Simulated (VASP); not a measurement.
# AlAs (F-43m) in VASP: a series of runs, part 2 of 2

VASP 6.6.1. Earlier steps stand in the parts before.

## 4. Single point, HF

The input, POSCAR:

```
AlAs
1.0
    0.0000000000      2.8304000000      2.8304000000
    2.8304000000      0.0000000000      2.8304000000
    2.8304000000      2.8304000000      0.0000000000
Al As
1 1
Direct
    0.0000000000      0.0000000000      0.0000000000
    0.2500000000      0.2500000000      0.2500000000
```

The input, INCAR.step1:

```
SYSTEM = AlAs
ALGO = Normal ; EDIFF = 1E-5
ENCUT = 400 ; GGA = PE
GGA_COMPAT = .FALSE. ; ISIF = 2
ISMEAR = 0 ; LASPH = .TRUE.
LCHARG = .FALSE. ; LREAL = .FALSE.
LUSENCCL = .FALSE. ; LWAVE = .TRUE.
NBANDS = 11 ; NELM = 120
PREC = Accurate ; SIGMA = 0.01
```

The input, INCAR.step2:

```
SYSTEM = AlAs
AEXX = 1.0 ; AGGAC = 0.0
ALDAC = 0.0 ; ALGO = Normal
EDIFF = 1E-6 ; ENCUT = 400
GGA = PE ; GGA_COMPAT = .FALSE.
ISIF = 2 ; ISMEAR = 0
ISTART = 1 ; LASPH = .TRUE.
LCHARG = .FALSE. ; LHFCALC = .TRUE.
LREAL = .FALSE. ; LUSENCCL = .FALSE.
LWAVE = .FALSE. ; NBANDS = 11
NELM = 120 ; PREC = Accurate
PRECFOCK = Normal ; SIGMA = 0.01
```

The input, KPOINTS:

```
k-points
0
G
  6 6 6
  0 0 0
```

Potentials or basis: VASP PAW PBE potentials, release 64 (Al, As).

Command:

```console
$ cat potpaw_PBE.64/Al/POTCAR potpaw_PBE.64/As/POTCAR > POTCAR
$ cp INCAR.step1 INCAR
$ mpirun -np 1 vasp_std > vasp.out
$ cp INCAR.step2 INCAR
$ mpirun -np 1 vasp_std > vasp.out
```

OUTCAR:

```text
SYSTEM = AlAs
   AEXX = 1.0
   EDIFF = 1E-6
   ENCUT = 400
   GGA = PE
   ISIF = 2
   ISMEAR = 0
   ISTART = 1
   LASPH = .TRUE.
   LHFCALC = .TRUE.
   LREAL = .FALSE.
   NELM = 120
   PREC = Accurate
   PRECFOCK = Normal

 ion  position               nearest neighbor table
   1  0.000  0.000  0.000-   2 2.45   2 2.45   2 2.45   2 2.45
   2  0.250  0.250  0.250-   1 2.45   1 2.45   1 2.45   1 2.45

  LATTYP: Found a face centered cubic cell.
 ALAT       =     5.6608000000

  Lattice vectors:

 A1 = (   0.0000000000,   2.8304000000,   2.8304000000)
 A2 = (   2.8304000000,   0.0000000000,   2.8304000000)
 A3 = (   2.8304000000,   2.8304000000,   0.0000000000)

Analysis of symmetry for initial positions (statically):
=====================================================================
 Subroutine PRICEL returns:
 Original cell was already a primitive cell.

 Routine SETGRP: Setting up the symmetry group for a
 face centered cubic supercell.

 Subroutine GETGRP returns: Found 24 space group operations
 (whereof 24 operations were pure point group operations)
 out of a pool of 48 trial point group operations.

The static configuration has the point symmetry T_d .

Analysis of symmetry for dynamics (positions and initial velocities):
=====================================================================
 Subroutine PRICEL returns:
 Original cell was already a primitive cell.

 Routine SETGRP: Setting up the symmetry group for a
 face centered cubic supercell.

 Subroutine GETGRP returns: Found 24 space group operations
 (whereof 24 operations were pure point group operations)
 out of a pool of 48 trial point group operations.

The dynamic configuration has the point symmetry T_d .

 Subroutine INISYM returns: Found 24 space group operations
 (whereof 24 operations are pure point group operations),
 and found     1 'primitive' translations

----------------------------------------------------------------------------------------

                                     Primitive cell

  volume of cell :      45.3496

  direct lattice vectors                    reciprocal lattice vectors
     0.000000000  2.830400000  2.830400000    -0.176653477  0.176653477  0.176653477
     2.830400000  0.000000000  2.830400000     0.176653477 -0.176653477  0.176653477
     2.830400000  2.830400000  0.000000000     0.176653477  0.176653477 -0.176653477

  length of vectors
     4.002790067  4.002790067  4.002790067     0.305972797  0.305972797  0.305972797

  position of ions in fractional coordinates (direct lattice)
     0.000000000  0.000000000  0.000000000
     0.250000000  0.250000000  0.250000000

  ion indices of the primitive-cell ions
   primitive index   ion index
                 1           1
                 2           2

----------------------------------------------------------------------------------------

 KPOINTS: k-points

Automatic generation of k-mesh.
 Grid dimensions read from file:
 generate k-points for:    6    6    6
[... 38 lines left out ...]
   number of dos      NEDOS =    301   number of ions     NIONS =      2
   total plane-waves  NPLWV =  21952
   dimension x,y,z NGX =    28 NGY =   28 NGZ =   28
   dimension x,y,z NGXF=    56 NGYF=   56 NGZF=   56
   ions per type =               1   1
   NGX,Y,Z   is equivalent  to a cutoff of  11.63, 11.63, 11.63 a.u.
   NGXF,Y,Z  is equivalent  to a cutoff of  23.26, 23.26, 23.26 a.u.
 SYSTEM =  AlAs
   PREC   = accura    normal or accurate (medium, high low for compatibility)
   ISTART =      1    job   : 0-new  1-cont  2-samecut
   ICHARG =      0    charge: 1-file 2-atom 10-const
   ISPIN  =      1    spin polarized calculation?
   LNONCOLLINEAR =      F non collinear calculations
   LSORBIT =      F    spin-orbit coupling
   LASPH  =      T    aspherical Exc in radial PAW
   ENCUT  =  400.0 eV  29.40 Ry    5.42 a.u.   6.53  6.53  6.53*2*pi/ulx,y,z
   NELM   =    120;   NELMIN=  2; NELMDL=  0     # of ELM steps
   EDIFF  = 0.1E-05   stopping-criterion for ELM
   LREAL  =      F    real-space projection
   EDIFFG = 0.1E-04   stopping-criterion for IOM
   NSW    =      0    number of steps for IOM
   IBRION =     -1    ionic relax: 0-MD 1-quasi-New 2-CG
   NFREE  =      0    steps in history (QN), initial steepest desc. (CG)
   ISIF   =      2    stress and relaxation
   ISYM   =      3    0-nonsym 1-usesym 2-fastsym
   POTIM  = 0.5000    time-step for ionic-motion
   TEBEG  =    0.0;   TEEND  =   0.0 temperature during run
   PSTRESS=    0.0 pullay stress
   NELECT =       8.0000    total number of electrons
   NUPDOWN=      -1.0000    fix difference up-down
   EMIN   =  10.00;   EMAX   =-10.00  energy-range for DOS
   EFERMI =   0.00;   METHOD = LEGACY
   ISMEAR =     0;   SIGMA  =   0.01  broadening in eV -4-tet -1-fermi 0-gaus
   EFERMI_NEDOS =   21; number of points for ismear=-14 and -15
   IALGO  =     38    algorithm
   IMIX   =      1    mixing-type and parameters
     AMIX     =   0.40;   BMIX     =  1.00
     AMIX_MAG =   1.60;   BMIX_MAG =  1.00
  volume/ion in A,a.u.               =      22.67       153.02
  Fermi-wavevector in a.u.,A,eV,Ry     =   0.918150  1.735052 11.469706  0.843000
  Thomas-Fermi vector in A             =   2.043199
   LORBIT       =      0    0 simple, 1 ext, 2 COOP (PROOUT), +10 PAW based schemes
   GGA     = PE    functional components
   LHFCALC =     T    Hartree Fock is set to
   PRECFOCK=normal    Normal, Fast or Accurate (Low or Medium for compatibility)
   ENCUT4O =  -1.0   cutoff for four orbital integrals eV
   NKREDX  =     1    reduce k-point grid by
   NKREDY  =     1    reduce k-point grid by
   NKREDZ  =     1    reduce k-point grid by
   AEXX    =    1.0000 exact exchange contribution
   HFSCREEN=    0.0000 screening length (either q_TF or 0.3 A-1)
   HFSCREENC=   0.0000 screening length for correlation (either q_TF or 0.3 A-1)
   ENCUTFOCK=  -1.0 apply spherical cutoff to Coloumb kernel
   IVDW    =     0    specifies the selected vdW correction
   LEPSILON=     F    determine dielectric tensor
   LRPA    =     F    only Hartree local field effects (RPA)
 non-spin polarized calculation
 Gauss-broadening in eV      SIGMA  =   0.01
  energy-cutoff  :      400.00
  volume of cell :       45.35
 maximum number of plane-waves:       869
 NGX is ok and might be reduce to    28
  NGX = 20; NGY = 20; NGZ = 20

 number of electron       7.9999999 magnetization

 Free energy of the ion-electron system (eV)
  ---------------------------------------------------
  ext. energy  EPLUGINS =         0.00000000
  ---------------------------------------------------
  free energy    TOTEN  =       -18.54998589 eV

  energy without entropy =      -18.54998589  energy(sigma->0) =      -18.54998589

 E-fermi :   1.8422     XC(G=0):   0.0000

 val. band max:        1.7948882676   @ k =   0.0000   0.0000   0.0000
 cond. band min:       8.8424761038   @ k =   0.0000   0.0000   0.0000
 fundamental gap:      7.0475878363
 Fermi energy:         1.8422244353

 k-point     1 :       0.0000    0.0000    0.0000
  band No.  band energies     occupation
      1     -15.2728      2.00000
      2       1.7949      2.00000
      3       1.7949      2.00000
      4       1.7949      2.00000
      5       8.8425      0.00000
      6      12.9456      0.00000
      7      12.9456      0.00000
      8      12.9456      0.00000
      9      15.1424      0.00000
     10      18.4379      0.00000
     11      18.4379      0.00000
[... 197 lines left out ...]
 k-point    16 :      -0.3333    0.5000    0.1667
  band No.  band energies     occupation
      1     -12.1007      2.00000
      2      -6.3643      2.00000
      3      -2.0878      2.00000
      4      -1.6173      2.00000
      5      11.2743      0.00000
      6      11.3147      0.00000
      7      16.0180      0.00000
      8      16.5626      0.00000
      9      19.4772      0.00000
     10      20.9604      0.00000
     11      22.5623      0.00000

------------------------ aborting loop because EDIFF is reached ----------------------------------------

  FORCE on cell =-STRESS in cart. coord.  units (eV):
  Direction    XX          YY          ZZ          XY          YZ          ZX
  --------------------------------------------------------------------------------------
  -------------------------------------------------------------------------------------
  Total        0.8367234      0.8367234      0.8367234      0.0000000      0.0000000      0.0000000
  in kB       29.5609952     29.5609952     29.5609952      0.0000000      0.0000000      0.0000000
  external PRESSURE =      29.5609952 kB  Pullay stress =       0.0000000 kB

 VOLUME and BASIS-vectors are now :
 -----------------------------------------------------------------------------
  energy-cutoff  :      400.00
  volume of cell :       45.35
      direct lattice vectors                 reciprocal lattice vectors
     0.000000000  2.830400000  2.830400000    -0.176653477  0.176653477  0.176653477
     2.830400000  0.000000000  2.830400000     0.176653477 -0.176653477  0.176653477
     2.830400000  2.830400000  0.000000000     0.176653477  0.176653477 -0.176653477

 POSITION                                       TOTAL-FORCE (eV/Angst)
 -----------------------------------------------------------------------------------
      0.00000      0.00000      0.00000         0.000000      0.000000      0.000000
      1.41520      1.41520      1.41520        -0.000000     -0.000000     -0.000000
 -----------------------------------------------------------------------------------
    total drift:                                0.000001      0.000001      0.000000

  FREE ENERGIE OF THE ION-ELECTRON SYSTEM (eV)
  ---------------------------------------------------
  free  energy   TOTEN  =       -18.5499858869 eV

  energy  without entropy=      -18.5499858869  energy(sigma->0) =      -18.54998589
```

It took 3.5 min on 1 × NVIDIA H100 80GB with 1 thread of AMD EPYC 7R13 (Zen 3), shared host; peak memory 1.2 GiB.

Results:

```yaml
Free_energy: -18.5500 eV
Pressure: 3.0 GPa
Band_gap_on_the_k_mesh: 7.05 eV
```

Caveat: the PAW data sets were made with another functional, which shifts forces and pressure a little. A k mesh can miss the band edges.

## 5. Summary

| level | share of exact exchange | gap on the mesh (eV) | pressure (GPa) |
| --- | --- | --- | --- |
| PBE-based global hybrid with 60 % exact exchange | 0.6 | 4.76 | -2.4 |
| PBE-based global hybrid with 75 % exact exchange | 0.75 | 5.65 | -3.6 |
| HF | 1 | 7.05 | 3.0 |

Alike in all rows: task single point; potentials or basis VASP PAW PBE potentials, release 64 (Al, As); no spin polarisation; cell as given; k mesh 6 × 6 × 6; cutoff (eV) 400; smearing gaussian 0.01 eV.

On the cell as given the gap runs from 4.76 eV (PBE-based global hybrid with 60 % exact exchange) to 7.05 eV (HF). The pressure there spans -3.6 GPa (PBE-based global hybrid with 75 % exact exchange) to 3.0 GPa (HF); a positive pressure means that this level wants a larger cell, a negative one a smaller.

Caveats: the PAW data sets were made with another functional, which shifts forces and pressure a little; the cell stands under tension (at least some runs).

Absolute energies hang on the potentials; compare differences alone.
